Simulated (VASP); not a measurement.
# CrB2 (P6/mmm) in VASP: notebook

Runs on CrB2. Level: PBEsol. Tasks: single point.

Program: VASP 6.6.1. These are calculated values, not measurements. Logs are shortened: lines on timing, memory, paths and dates and some standing lists are left out, and cuts for length are marked.

**1. The cell of the first run**

Symmetry: P6/mmm, No. 191, hexagonal system. Conventional cell: a = 2.986 Å, b = 2.986 Å, c = 2.878 Å, α = 90.00°, β = 90.00°, γ = 120.00°. Within 3.0 Å of Cr (site symmetry 6/mmm) lie 12 B at 2.25 Å and 8 Cr at 2.88 to 2.99 Å. B (site symmetry -6m2) has 3 B at 1.72 Å and 6 Cr at 2.25 Å within 2.3 Å.

**2. Single point, PBEsol, collinear spin, antiferromagnetic start**

Input file INCAR:

```
SYSTEM = CrB2
  ALGO = Normal
  EDIFF = 1E-6
  ENCUT = 500
  GGA = PS
  GGA_COMPAT = .FALSE.
  ISIF = 2
  ISMEAR = 0
  ISPIN = 2
  LASPH = .TRUE.
  LCHARG = .FALSE.
  LMAXMIX = 4
  LORBIT = 11
  LREAL = .FALSE.
  LWAVE = .FALSE.
  MAGMOM = 1.27 -1.27 0 0 0 0
  NBANDS = 31
  NELM = 200
  PREC = Accurate
  SIGMA = 0.1
```

Input file KPOINTS:

```
k-points
0
G
  9 9 4
  0 0 0
```

Input file POSCAR:

```
CrB2
1.0
    2.9855995983      0.0000000000      0.0000000000
   -1.4927997992      2.5856050977      0.0000000000
    0.0000000000      0.0000000000      5.7564907163
Cr B
2 4
Direct
    0.0000000000      0.0000000000      0.0000000000
    0.0000000000      0.0000000000      0.5000000000
    0.3333333333      0.6666666667      0.2500029020
    0.6666666667      0.3333333333      0.2500029020
    0.3333333333      0.6666666667      0.7499970980
    0.6666666667      0.3333333333      0.7499970980
```

Potentials or basis: VASP PAW PBE potentials, release 64 (Cr_pv, B).

Started as:

```sh
> cat potpaw_PBE.64/Cr_pv/POTCAR potpaw_PBE.64/B/POTCAR > POTCAR
> mpirun -np 1 vasp_std > vasp.out
```

OUTCAR:

```text
SYSTEM = CrB2
   EDIFF = 1E-6
   ENCUT = 500
   GGA = PS
   ISIF = 2
   ISMEAR = 0
   ISPIN = 2
   LASPH = .TRUE.
   LORBIT = 11
   LREAL = .FALSE.
   NELM = 200
   PREC = Accurate

 ion  position               nearest neighbor table
   1  0.000  0.000  0.000-   3 2.25   4 2.25   5 2.25   6 2.25   4 2.25   6 2.25   3 2.25   5 2.25
                             4 2.25   6 2.25   3 2.25   5 2.25   2 2.88   2 2.88
   2  0.000  0.000  0.500-   3 2.25   4 2.25   5 2.25   6 2.25   4 2.25   6 2.25   3 2.25   5 2.25
                             4 2.25   6 2.25   3 2.25   5 2.25   1 2.88   1 2.88
   3  0.333  0.667  0.250-   4 1.72   4 1.72   4 1.72   2 2.25   2 2.25   2 2.25   1 2.25   1 2.25
                             1 2.25
   4  0.667  0.333  0.250-   3 1.72   3 1.72   3 1.72   2 2.25   2 2.25   2 2.25   1 2.25   1 2.25
                             1 2.25
   5  0.333  0.667  0.750-   6 1.72   6 1.72   6 1.72   2 2.25   2 2.25   2 2.25   1 2.25   1 2.25
                             1 2.25
   6  0.667  0.333  0.750-   5 1.72   5 1.72   5 1.72   2 2.25   2 2.25   2 2.25   1 2.25   1 2.25
                             1 2.25
[... 7 lines left out ...]
 A1 = (   2.9855995983,   0.0000000000,   0.0000000000)
 A2 = (  -1.4927997992,   2.5856050977,   0.0000000000)
 A3 = (   0.0000000000,   0.0000000000,   5.7564907163)

Analysis of symmetry for initial positions (statically):
=====================================================================
 Subroutine PRICEL returns following result:

  LATTYP: Found a hexagonal cell.
 ALAT       =     2.9855995983
 C/A-ratio  =     0.9640426532
[... 12 lines left out ...]
 Subroutine GETGRP returns: Found 24 space group operations
 (whereof 24 operations were pure point group operations)
 out of a pool of 24 trial point group operations.

The static configuration has the point symmetry D_6h.

Analysis of symmetry for dynamics (positions and initial velocities):
=====================================================================
 Subroutine PRICEL returns following result:

  LATTYP: Found a hexagonal cell.
 ALAT       =     2.9855995983
 C/A-ratio  =     0.9640426532
[... 12 lines left out ...]
 Subroutine GETGRP returns: Found 24 space group operations
 (whereof 24 operations were pure point group operations)
 out of a pool of 24 trial point group operations.

The dynamic configuration has the point symmetry D_6h.

Analysis of structural, dynamic, and magnetic symmetry:
=====================================================================
 Subroutine PRICEL returns following result:

  LATTYP: Found a hexagonal cell.
 ALAT       =     2.9855995983
 C/A-ratio  =     0.9640426532
[... 12 lines left out ...]
 Subroutine GETGRP returns: Found 24 space group operations
 (whereof 24 operations were pure point group operations)
 out of a pool of 24 trial point group operations.

The overall configuration has the point symmetry D_6h.

 Subroutine INISYM returns: Found 24 space group operations
 (whereof 24 operations are pure point group operations),
 and found     2 'primitive' translations

----------------------------------------------------------------------------------------

                                     Primitive cell

  volume of cell :      22.2188

  direct lattice vectors                    reciprocal lattice vectors
     2.985599598  0.000000000  0.000000000     0.334941095  0.193378332  0.000000000
    -1.492799799  2.585605098  0.000000000     0.000000000  0.386756663  0.000000000
     0.000000000  0.000000000  2.878245358     0.000000000  0.000000000  0.347433897

  length of vectors
     2.985599598  2.985599598  2.878245358     0.386756663  0.386756663  0.347433897

  position of ions in fractional coordinates (direct lattice)
     0.000000000  0.000000000  0.000000000
     0.333333333  0.666666667  0.500005804
     0.666666667  0.333333333  0.500005804

  ion indices of the primitive-cell ions
   primitive index   ion index
                 1           1
                 2           3
                 3           4

----------------------------------------------------------------------------------------

 KPOINTS: k-points

Automatic generation of k-mesh.
 Grid dimensions read from file:
 generate k-points for:    9    9    4

 Generating k-lattice:

  Cartesian coordinates                     Fractional coordinates (reciprocal lattice)
[... 45 lines left out ...]
   dimension x,y,z NGX =    24 NGY =   24 NGZ =   42
   dimension x,y,z NGXF=    48 NGYF=   48 NGZF=   84
   ions per type =               2   4
   NGX,Y,Z   is equivalent  to a cutoff of  13.36, 13.36, 12.13 a.u.
   NGXF,Y,Z  is equivalent  to a cutoff of  26.73, 26.73, 24.26 a.u.
 SYSTEM =  CrB2
   PREC   = accura    normal or accurate (medium, high low for compatibility)
   ISTART =      0    job   : 0-new  1-cont  2-samecut
   ICHARG =      2    charge: 1-file 2-atom 10-const
   ISPIN  =      2    spin polarized calculation?
   LNONCOLLINEAR =      F non collinear calculations
   LSORBIT =      F    spin-orbit coupling
   LASPH  =      T    aspherical Exc in radial PAW
   ENCUT  =  500.0 eV  36.75 Ry    6.06 a.u.   5.44  5.44 10.50*2*pi/ulx,y,z
   NELM   =    200;   NELMIN=  2; NELMDL= -5     # of ELM steps
   EDIFF  = 0.1E-05   stopping-criterion for ELM
   LREAL  =      F    real-space projection
   EDIFFG = 0.1E-04   stopping-criterion for IOM
   NSW    =      0    number of steps for IOM
   IBRION =     -1    ionic relax: 0-MD 1-quasi-New 2-CG
   NFREE  =      0    steps in history (QN), initial steepest desc. (CG)
   ISIF   =      2    stress and relaxation
   ISYM   =      2    0-nonsym 1-usesym 2-fastsym
   POTIM  = 0.5000    time-step for ionic-motion
   TEBEG  =    0.0;   TEEND  =   0.0 temperature during run
   PSTRESS=    0.0 pullay stress
   NELECT =      36.0000    total number of electrons
   NUPDOWN=      -1.0000    fix difference up-down
   EMIN   =  10.00;   EMAX   =-10.00  energy-range for DOS
   EFERMI =   0.00;   METHOD = LEGACY
   ISMEAR =     0;   SIGMA  =   0.10  broadening in eV -4-tet -1-fermi 0-gaus
   EFERMI_NEDOS =   21; number of points for ismear=-14 and -15
   IALGO  =     38    algorithm
   IMIX   =      4    mixing-type and parameters
     AMIX     =   0.40;   BMIX     =  1.00
     AMIX_MAG =   1.60;   BMIX_MAG =  1.00
  volume/ion in A,a.u.               =       7.41        49.98
  Fermi-wavevector in a.u.,A,eV,Ry     =   1.526131  2.883969 31.689000  2.329076
  Thomas-Fermi vector in A             =   2.634206
   LORBIT       =     11    0 simple, 1 ext, 2 COOP (PROOUT), +10 PAW based schemes
   GGA     = PS    functional components
   LHFCALC =     F    Hartree Fock is set to
   AEXX    =    0.0000 exact exchange contribution
   IVDW    =     0    specifies the selected vdW correction
   LEPSILON=     F    determine dielectric tensor
   LRPA    =     F    only Hartree local field effects (RPA)
 spin polarized calculation
 Gauss-broadening in eV      SIGMA  =   0.10
  energy-cutoff  :      500.00
  volume of cell :       44.44
 maximum number of plane-waves:      1160
 NGX is ok and might be reduce to    24
   NGX = 11   NGY = 11   NGZ = 21

 number of electron      36.0000000 magnetization       0.0000000

 number of electron      35.9999977 magnetization      -0.0000000

 Free energy of the ion-electron system (eV)
  ---------------------------------------------------
  ext. energy  EPLUGINS =         0.00000000
  ---------------------------------------------------
  free energy    TOTEN  =       -50.94553856 eV

  energy without entropy =      -50.91642324  energy(sigma->0) =      -50.93098090

 E-fermi :  11.1063     XC(G=0): -13.5938

 val. band max:       11.0998501702   @ k =   0.2222   0.1111   0.5000
 cond. band min:      11.1217755824   @ k =   0.0000   0.0000   0.5000
 fundamental gap:      0.0219254122
 Fermi energy:        11.1062976866

 spin component 1

 k-point     1 :       0.0000    0.0000    0.0000
  band No.  band energies     occupation
      1     -33.0252      1.00000
      2     -32.6845      1.00000
      3     -32.6845      1.00000
      4     -31.8819      1.00000
      5     -31.5046      1.00000
      6     -31.5046      1.00000
[... 781 lines left out ...]
     29      19.0560      0.00000
     30      21.4092      0.00000

 [... further k-points ...]

 spin component 2

 k-point     1 :       0.0000    0.0000    0.0000
  band No.  band energies     occupation
      1     -33.0271      1.00000
      2     -32.6865      1.00000
      3     -32.6865      1.00000
      4     -31.8801      1.00000
      5     -31.5025      1.00000
      6     -31.5025      1.00000
[... 781 lines left out ...]
     29      19.0580      0.00000
     30      21.4092      0.00000

 [... further k-points ...]

 [bands above 30 left out]

------------------------ aborting loop because EDIFF is reached ----------------------------------------

  FORCE on cell =-STRESS in cart. coord.  units (eV):
  Direction    XX          YY          ZZ          XY          YZ          ZX
  --------------------------------------------------------------------------------------
  -------------------------------------------------------------------------------------
  Total        0.0974438      0.0974438     -0.0831081     -0.0000000      0.0000000      0.0000000
  in kB        3.5132835      3.5132835     -2.9964174     -0.0000000      0.0000000      0.0000000
  external PRESSURE =       1.3433832 kB  Pullay stress =       0.0000000 kB

 VOLUME and BASIS-vectors are now :
 -----------------------------------------------------------------------------
  energy-cutoff  :      500.00
  volume of cell :       44.44
      direct lattice vectors                 reciprocal lattice vectors
     2.985599598  0.000000000  0.000000000     0.334941095  0.193378332  0.000000000
    -1.492799799  2.585605098  0.000000000     0.000000000  0.386756663  0.000000000
     0.000000000  0.000000000  5.756490716     0.000000000  0.000000000  0.173716948

 POSITION                                       TOTAL-FORCE (eV/Angst)
 -----------------------------------------------------------------------------------
      0.00000      0.00000      0.00000         0.000000      0.000000      0.000000
      0.00000      0.00000      2.87825         0.000000      0.000000     -0.000000
     -0.00000      1.72374      1.43914         0.000000     -0.000000      0.000000
      1.49280      0.86187      1.43914        -0.000000      0.000000      0.000000
     -0.00000      1.72374      4.31735         0.000000     -0.000000      0.000000
      1.49280      0.86187      4.31735        -0.000000      0.000000      0.000000
 -----------------------------------------------------------------------------------
    total drift:                                0.000000      0.000000      0.000000

  FREE ENERGIE OF THE ION-ELECTRON SYSTEM (eV)
  ---------------------------------------------------
  free  energy   TOTEN  =       -50.9455385646 eV

  energy  without entropy=      -50.9164232448  energy(sigma->0) =      -50.93098090

 total charge

# of ion       s       p       d       tot
------------------------------------------
    1        0.293   6.396   4.469  11.158
    2        0.293   6.396   4.469  11.158
    3        0.684   1.354   0.000   2.038
    4        0.684   1.354   0.000   2.038
    5        0.684   1.354   0.000   2.038
    6        0.684   1.354   0.000   2.038
--------------------------------------------------
tot          3.321  18.209   8.938  30.468

 magnetization (x)

# of ion       s       p       d       tot
------------------------------------------
    1        0.008   0.009   1.116   1.133
    2       -0.008  -0.009  -1.116  -1.133
    3        0.000   0.000   0.000   0.000
    4        0.000   0.000   0.000   0.000
    5        0.000   0.000   0.000   0.000
    6        0.000   0.000   0.000   0.000
--------------------------------------------------
tot          0.000   0.000  -0.000  -0.000
```

Run time: 2.4 min. Hardware: 1 thread of Oxide Virtual Turin-like, shared host; peak memory 0.18 GiB.

Results:

| Property | Result |
| --- | --- |
| Free energy | -50.9455 eV |
| Pressure | 0.1 GPa |
| Band gap on the k mesh | zero (filled and empty bands overlap) |
| Net moment | 0.00 μB per cell |
| Site moments | Cr +1.13, -1.13; B +0.00 μB |
| Valence electrons inside the program's atomic spheres | Cr 11.16; B 2.04 |

Caveat: the antiferromagnetic order is the one typed at the start, and another may lie lower; the PAW data sets were made with another functional, which shifts forces and pressure a little.

(Continued in part 2 of 2.)

The gap in the log of VASP goes by the Fermi energy; the results here count the filled bands.